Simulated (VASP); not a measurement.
The system is Sb3Os.

```
Sb Os
1.0
     3.13063    0.00000    0.00000
     0.00000    3.13063    0.00000
     0.00000    0.00000   12.07524
Sb Os
3 1
Direct
  0.00000 0.00000 0.23122
  0.00000 0.00000 0.50000
  0.00000 0.00000 0.76878
  0.00000 0.00000 0.00000
```

The cell comes from a database or a generator and needn't be the stable form of this composition.

The cell isn't the ideal one: Au replaced by Os, lengths x 1.009, strained and moved within the space group.

Base run:

```yaml
Program: VASP 6.6.1
Functional: PBE
Potentials_or_basis: VASP PAW PBE potentials, release 64 (Sb, Os)
Cutoff: 520 eV
k_mesh: 14 × 14 × 4
Occupations: gaussian, width 0.1 eV
Spin: no spin polarisation
```

Its results: band gap on the k mesh none (metal or under the smearing width); pressure -9.3 GPa; largest force 0.762 eV/Å.

Problem. The run is repeated on the same cell with these changes: k mesh from 14 × 14 × 4 to 6 × 6 × 2; further incar settings from ALGO = Fast; EDIFF = 1e-06; NBANDS = 20 to ALGO = Normal; EDIFF = 1e-06; NBANDS = 20. What comes out?

Solution. Band gap on the k mesh none (metal or under the smearing width); pressure -8.9 GPa; largest force 0.863 eV/Å.

Run times: of two timed runs behind this (PBE single point; inputs of 4 atoms), the shorter took 36 s of wall time and the longer 3.1 min, on one MPI rank of Intel Xeon Platinum 8488C (Sapphire Rapids). Launch command: `mpirun -np 1 vasp_std > vasp.out`. The hosts were shared, so the times are rough.
